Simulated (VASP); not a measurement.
# CaBr (P1) in VASP: single point with PBE

Aim: the single point of CaBr with PBE.

All numbers are computed with VASP 6.6.1; they aren't measurements. Logs are shortened: lines on timing, memory, paths and dates and some standing lists are left out, and cuts for length are marked.

## Step 1: The cell of the first run

The typed cell holds 2 atoms: a = 3.819 Å, b = 3.931 Å, c = 4.189 Å, α = 86.47°, β = 94.30°, γ = 121.23°.

## Step 2: Single point, PBE, collinear spin, zero start

POSCAR reads:

```
CaBr
1.0
    3.8152108692     -0.0727259365     -0.1418851747
   -1.9705879431      3.3987659117      0.1186831202
   -0.1572440255      0.0610933253      4.1860066079
Ca Br
1 1
Direct
    0.0000000000      0.0000000000      0.0000000000
    0.3333333333      0.6666666667      0.5000000000
```

INCAR.step1 reads:

```
SYSTEM = CaBr
ALGO = Normal
EDIFF = 1E-6
ENCUT = 400
GGA = PE
GGA_COMPAT = .FALSE.
ISIF = 2
ISMEAR = -1
ISPIN = 2
LASPH = .TRUE.
LCHARG = .TRUE.
LORBIT = 11
LREAL = .FALSE.
LWAVE = .FALSE.
MAGMOM = 0 0
NBANDS = 20
NEDOS = 2001
NELM = 200
PREC = Accurate
SIGMA = 0.69
```

KPOINTS.step1 reads:

```
k-points
0
G
  2 2 2
  0 0 0
```

INCAR.step2 reads:

```
SYSTEM = CaBr
ALGO = Normal
EDIFF = 1E-6
ENCUT = 400
GGA = PE
GGA_COMPAT = .FALSE.
ICHARG = 11
ISIF = 2
ISMEAR = 0
ISPIN = 2
LASPH = .TRUE.
LCHARG = .FALSE.
LORBIT = 11
LREAL = .FALSE.
LWAVE = .FALSE.
MAGMOM = 0 0
NBANDS = 20
NEDOS = 2001
NELM = 200
PREC = Accurate
SIGMA = 0.69
```

KPOINTS.step2 reads:

```
k-points
0
G
  3 3 3
  0 0 0
```

Potentials or basis: VASP PAW PBE potentials, release 64 (Ca_sv, Br).

On the command line:

```bash
> cat potpaw_PBE.64/Ca_sv/POTCAR potpaw_PBE.64/Br/POTCAR > POTCAR
> cp INCAR.step1 INCAR
> cp KPOINTS.step1 KPOINTS
> mpirun -np 1 vasp_std > vasp.out
> cp INCAR.step2 INCAR
> cp KPOINTS.step2 KPOINTS
> mpirun -np 1 vasp_std > vasp.out
```

OUTCAR:

```text
SYSTEM = CaBr
   EDIFF = 1E-6
   ENCUT = 400
   GGA = PE
   ICHARG = 11
   ISIF = 2
   ISMEAR = 0
   ISPIN = 2
   LASPH = .TRUE.
   LORBIT = 11
   LREAL = .FALSE.
   NELM = 200
   PREC = Accurate

 ion  position               nearest neighbor table
   1  0.000  0.000  0.000-   2 2.94   2 2.95
   2  0.333  0.667  0.500-   1 2.94   1 2.95

  LATTYP: Found a triclinic cell.
 ALAT       =     3.8185408785
 B/A-ratio  =     0.9960301686
 C/A-ratio  =     1.0971217944
 COS(alpha) =     0.0115465133
 COS(beta)  =     0.0749055198
 COS(gamma) =     0.4681439922

  Lattice vectors:

 A1 = (  -3.8152108692,   0.0727259365,   0.1418851747)
 A2 = (  -1.8446229261,  -3.3260399752,   0.0232020545)
 A3 = (  -0.1572440255,   0.0610933253,   4.1860066079)

Analysis of symmetry for initial positions (statically):
=====================================================================
 Subroutine PRICEL returns:
 Original cell was already a primitive cell.

 Routine SETGRP: Setting up the symmetry group for a
 triclinic supercell.

 Subroutine GETGRP returns: Found  1 space group operations
 (whereof  1 operations were pure point group operations)
 out of a pool of  2 trial point group operations.

The static configuration has the point symmetry C_1 .

Analysis of symmetry for dynamics (positions and initial velocities):
=====================================================================
 Subroutine PRICEL returns:
 Original cell was already a primitive cell.

 Routine SETGRP: Setting up the symmetry group for a
 triclinic supercell.

 Subroutine GETGRP returns: Found  1 space group operations
 (whereof  1 operations were pure point group operations)
 out of a pool of  2 trial point group operations.

The dynamic configuration has the point symmetry C_1 .

Analysis of structural, dynamic, and magnetic symmetry:
=====================================================================
 Subroutine PRICEL returns:
 Original cell was already a primitive cell.

 Routine SETGRP: Setting up the symmetry group for a
 triclinic supercell.

 Subroutine GETGRP returns: Found  1 space group operations
 (whereof  1 operations were pure point group operations)
 out of a pool of  2 trial point group operations.

The overall configuration has the point symmetry C_1 .

 Subroutine INISYM returns: Found  1 space group operations
 (whereof  1 operations are pure point group operations),
 and found     1 'primitive' translations

----------------------------------------------------------------------------------------

                                     Primitive cell

  volume of cell :      53.5950

  direct lattice vectors                    reciprocal lattice vectors
     3.815210869 -0.072725937 -0.141885175     0.265323255  0.153563364  0.007725454
    -1.970587943  3.398765912  0.118683120     0.005518479  0.297568442 -0.004135612
    -0.157244025  0.061093325  4.186006608     0.008836700 -0.003231716  0.239270276

  length of vectors
     3.818540879  3.930510431  4.189404421     0.306655864  0.297648340  0.239455207

  position of ions in fractional coordinates (direct lattice)
     0.000000000  0.000000000  0.000000000
     0.333333333  0.666666667  0.500000000

  ion indices of the primitive-cell ions
   primitive index   ion index
                 1           1
                 2           2

----------------------------------------------------------------------------------------

 KPOINTS: k-points

Automatic generation of k-mesh.
 Grid dimensions read from file:
 generate k-points for:    3    3    3

 Generating k-lattice:

  Cartesian coordinates                     Fractional coordinates (reciprocal lattice)
     0.088441085  0.051187788  0.002575151     0.333333333 -0.000000000 -0.000000000
     0.001839493  0.099189481 -0.001378537    -0.000000000  0.333333333  0.000000000
     0.002945567 -0.001077239  0.079756759    -0.000000000 -0.000000000  0.333333333

  Length of vectors
     0.102218621  0.099216113  0.079818402

  Shift w.r.t. Gamma in fractional coordinates (k-lattice)
     0.000000000  0.000000000  0.000000000

 Subroutine IBZKPT returns following result:
 ===========================================

 Found     14 irreducible k-points:

 Following reciprocal coordinates:
            Coordinates               Weight
  0.000000  0.000000  0.000000      1.000000
  0.333333 -0.000000  0.000000      2.000000
 -0.000000  0.333333  0.000000      2.000000
  0.333333  0.333333  0.000000      2.000000
 -0.333333  0.333333  0.000000      2.000000
 -0.000000  0.000000  0.333333      2.000000
  0.333333  0.000000  0.333333      2.000000
 -0.333333  0.000000  0.333333      2.000000
 -0.000000  0.333333  0.333333      2.000000
  0.333333  0.333333  0.333333      2.000000
 -0.333333  0.333333  0.333333      2.000000
  0.000000 -0.333333  0.333333      2.000000
  0.333333 -0.333333  0.333333      2.000000
 -0.333333 -0.333333  0.333333      2.000000
   k-points           NKPTS =     14   k-points in BZ     NKDIM =     14   number of bands    NBANDS=     20
   number of dos      NEDOS =   2001   number of ions     NIONS =      2
   total plane-waves  NPLWV =  21952
   dimension x,y,z NGX =    28 NGY =   28 NGZ =   28
   dimension x,y,z NGXF=    56 NGYF=   56 NGZF=   56
   ions per type =               1   1
   NGX,Y,Z   is equivalent  to a cutoff of  12.19, 11.84, 11.11 a.u.
   NGXF,Y,Z  is equivalent  to a cutoff of  24.38, 23.69, 22.22 a.u.
 SYSTEM =  CaBr
   PREC   = accura    normal or accurate (medium, high low for compatibility)
   ISTART =      0    job   : 0-new  1-cont  2-samecut
   ICHARG =     11    charge: 1-file 2-atom 10-const
   ISPIN  =      2    spin polarized calculation?
   LNONCOLLINEAR =      F non collinear calculations
   LSORBIT =      F    spin-orbit coupling
   LASPH  =      T    aspherical Exc in radial PAW
   ENCUT  =  400.0 eV  29.40 Ry    5.42 a.u.   6.23  6.41  6.83*2*pi/ulx,y,z
   NELM   =    200;   NELMIN=  2; NELMDL=  0     # of ELM steps
   EDIFF  = 0.1E-05   stopping-criterion for ELM
   LREAL  =      F    real-space projection
   EDIFFG = 0.1E-04   stopping-criterion for IOM
   NSW    =      0    number of steps for IOM
   IBRION =     -1    ionic relax: 0-MD 1-quasi-New 2-CG
   NFREE  =      0    steps in history (QN), initial steepest desc. (CG)
   ISIF   =      2    stress and relaxation
   ISYM   =      2    0-nonsym 1-usesym 2-fastsym
   POTIM  = 0.5000    time-step for ionic-motion
   TEBEG  =    0.0;   TEEND  =   0.0 temperature during run
   PSTRESS=    0.0 pullay stress
   NELECT =      17.0000    total number of electrons
   NUPDOWN=      -1.0000    fix difference up-down
   EMIN   =  10.00;   EMAX   =-10.00  energy-range for DOS
   EFERMI =   0.00;   METHOD = LEGACY
   ISMEAR =     0;   SIGMA  =   0.69  broadening in eV -4-tet -1-fermi 0-gaus
   EFERMI_NEDOS =   21; number of points for ismear=-14 and -15
   IALGO  =     38    algorithm
   IMIX   =      4    mixing-type and parameters
     AMIX     =   0.40;   BMIX     =  1.00
     AMIX_MAG =   1.60;   BMIX_MAG =  1.00
  volume/ion in A,a.u.               =      26.80       180.84
  Fermi-wavevector in a.u.,A,eV,Ry     =   1.116477  2.109835 16.959936  1.246520
  Thomas-Fermi vector in A             =   2.253091
   LORBIT       =     11    0 simple, 1 ext, 2 COOP (PROOUT), +10 PAW based schemes
   GGA     = PE    functional components
   LHFCALC =     F    Hartree Fock is set to
   AEXX    =    0.0000 exact exchange contribution
   IVDW    =     0    specifies the selected vdW correction
   LEPSILON=     F    determine dielectric tensor
   LRPA    =     F    only Hartree local field effects (RPA)
 spin polarized calculation
 Gauss-broadening in eV      SIGMA  =   0.69
  energy-cutoff  :      400.00
  volume of cell :       53.60
 maximum number of plane-waves:       985
 NGX is ok and might be reduce to    28

 number of electron      16.9999999 magnetization      -0.0000015

 Free energy of the ion-electron system (eV)
  ---------------------------------------------------
  ext. energy  EPLUGINS =         0.00000000
  ---------------------------------------------------
  free energy    TOTEN  =        -6.20079584 eV

  energy without entropy =       -5.87335010  energy(sigma->0) =       -6.03707297

 E-fermi :   5.1854     XC(G=0):  -9.0737

 val. band max:        5.1622262379   @ k =   0.3333   0.0000   0.3333
 cond. band min:       5.5086182185   @ k =   0.3333   0.3333   0.3333
 fundamental gap:      0.3463919807
 Fermi energy:         5.1854040597

 spin component 1

 k-point     1 :       0.0000    0.0000    0.0000
  band No.  band energies     occupation
      1     -36.9334      1.00000
      2     -18.0123      1.00000
      3     -17.9175      1.00000
      4     -17.9037      1.00000
      5     -12.5336      1.00000
      6      -0.3621      1.00000
[... 12 lines left out ...]
     19      15.1829      0.00000
     20      15.7200      0.00000
[... 277 lines left out ...]
 k-point    14 :      -0.3333   -0.3333    0.3333
  band No.  band energies     occupation
      1     -36.9169      1.00000
      2     -18.0238      1.00000
      3     -18.0201      1.00000
      4     -18.0038      1.00000
      5     -12.0357      1.00000
      6      -1.1614      1.00000
[... 12 lines left out ...]
     19      15.9971      0.00000
     20      17.9648      0.00000
 Fermi energy:         5.1854040597

 spin component 2

 k-point     1 :       0.0000    0.0000    0.0000
  band No.  band energies     occupation
      1     -36.9333      1.00000
      2     -18.0123      1.00000
      3     -17.9175      1.00000
      4     -17.9037      1.00000
      5     -12.5336      1.00000
      6      -0.3621      1.00000
[... 12 lines left out ...]
     19      15.1829      0.00000
     20      15.7201      0.00000
[... 277 lines left out ...]
 k-point    14 :      -0.3333   -0.3333    0.3333
  band No.  band energies     occupation
      1     -36.9169      1.00000
      2     -18.0238      1.00000
      3     -18.0201      1.00000
      4     -18.0038      1.00000
      5     -12.0357      1.00000
      6      -1.1614      1.00000
[... 12 lines left out ...]
     19      15.9971      0.00000
     20      17.9648      0.00000

------------------------ aborting loop because EDIFF is reached ----------------------------------------

  FORCE on cell =-STRESS in cart. coord.  units (eV):
  Direction    XX          YY          ZZ          XY          YZ          ZX
  --------------------------------------------------------------------------------------
  -------------------------------------------------------------------------------------
  Total       -0.1491670     -0.4678588     -0.3742773      0.2622909     -0.1743930      0.5831924
  in kB       -4.4592185    -13.9862392    -11.1886994      7.8409606     -5.2133290     17.4340370
  external PRESSURE =      -9.8780524 kB  Pullay stress =       0.0000000 kB

 VOLUME and BASIS-vectors are now :
 -----------------------------------------------------------------------------
  energy-cutoff  :      400.00
  volume of cell :       53.60
      direct lattice vectors                 reciprocal lattice vectors
     3.815210869 -0.072725937 -0.141885175     0.265323255  0.153563364  0.007725454
    -1.970587943  3.398765912  0.118683120     0.005518479  0.297568442 -0.004135612
    -0.157244025  0.061093325  4.186006608     0.008836700 -0.003231716  0.239270276

 POSITION                                       TOTAL-FORCE (eV/Angst)
 -----------------------------------------------------------------------------------
      0.00000      0.00000      0.00000         0.019788      0.053694      0.028411
     -0.12061      2.27215      2.12483        -0.019788     -0.053694     -0.028411
 -----------------------------------------------------------------------------------
    total drift:                                0.002567      0.001877      0.000463

  FREE ENERGIE OF THE ION-ELECTRON SYSTEM (eV)
  ---------------------------------------------------
  free  energy   TOTEN  =        -6.2007958407 eV

  energy  without entropy=       -5.8733500953  energy(sigma->0) =       -6.03707297

 total charge

# of ion       s       p       d       tot
------------------------------------------
    1        2.037   5.829   0.333   8.200
    2        1.606   3.244   0.026   4.876
--------------------------------------------------
tot          3.644   9.073   0.359  13.076

 magnetization (x)

# of ion       s       p       d       tot
------------------------------------------
    1        0.000   0.000   0.000   0.000
    2        0.000   0.000   0.000   0.000
--------------------------------------------------
tot          0.000   0.000   0.000   0.000
```

Run time: 14 s. Hardware: 1 thread of AMD EPYC 9R45 (Zen 5), shared host; peak memory 0.14 GiB.

Results:

```yaml
Net_moment: 0.00 μB per cell
Valence_electrons_inside_the_program's_atomic_spheres: Ca 8.20; Br 4.88
```

Levels at points of the mesh, in eV from the Fermi level:
Spin up:
```tsv
k point	band 6	band 7	band 8	band 9	band 10	band 11	band 12	band 13
(0.00, 0.00, 0.00)	-5.55	-4.66	-4.51	-1.70	0.55	2.29	2.60	3.04
```
Spin down:
```csv
k point,band 5,band 6,band 7,band 8,band 9,band 10,band 11,band 12,band 13,band 14
"(0.00, 0.00, 0.00)",-17.72,-5.55,-4.66,-4.51,-1.70,0.55,2.29,2.60,3.04,3.08
```

Caveat: the k points lie up to 0.94 Å⁻¹ apart, too coarse for converged energies, forces and pressures; so wide a smearing shifts energies and pressures; no moment was typed at the start, so none could form.
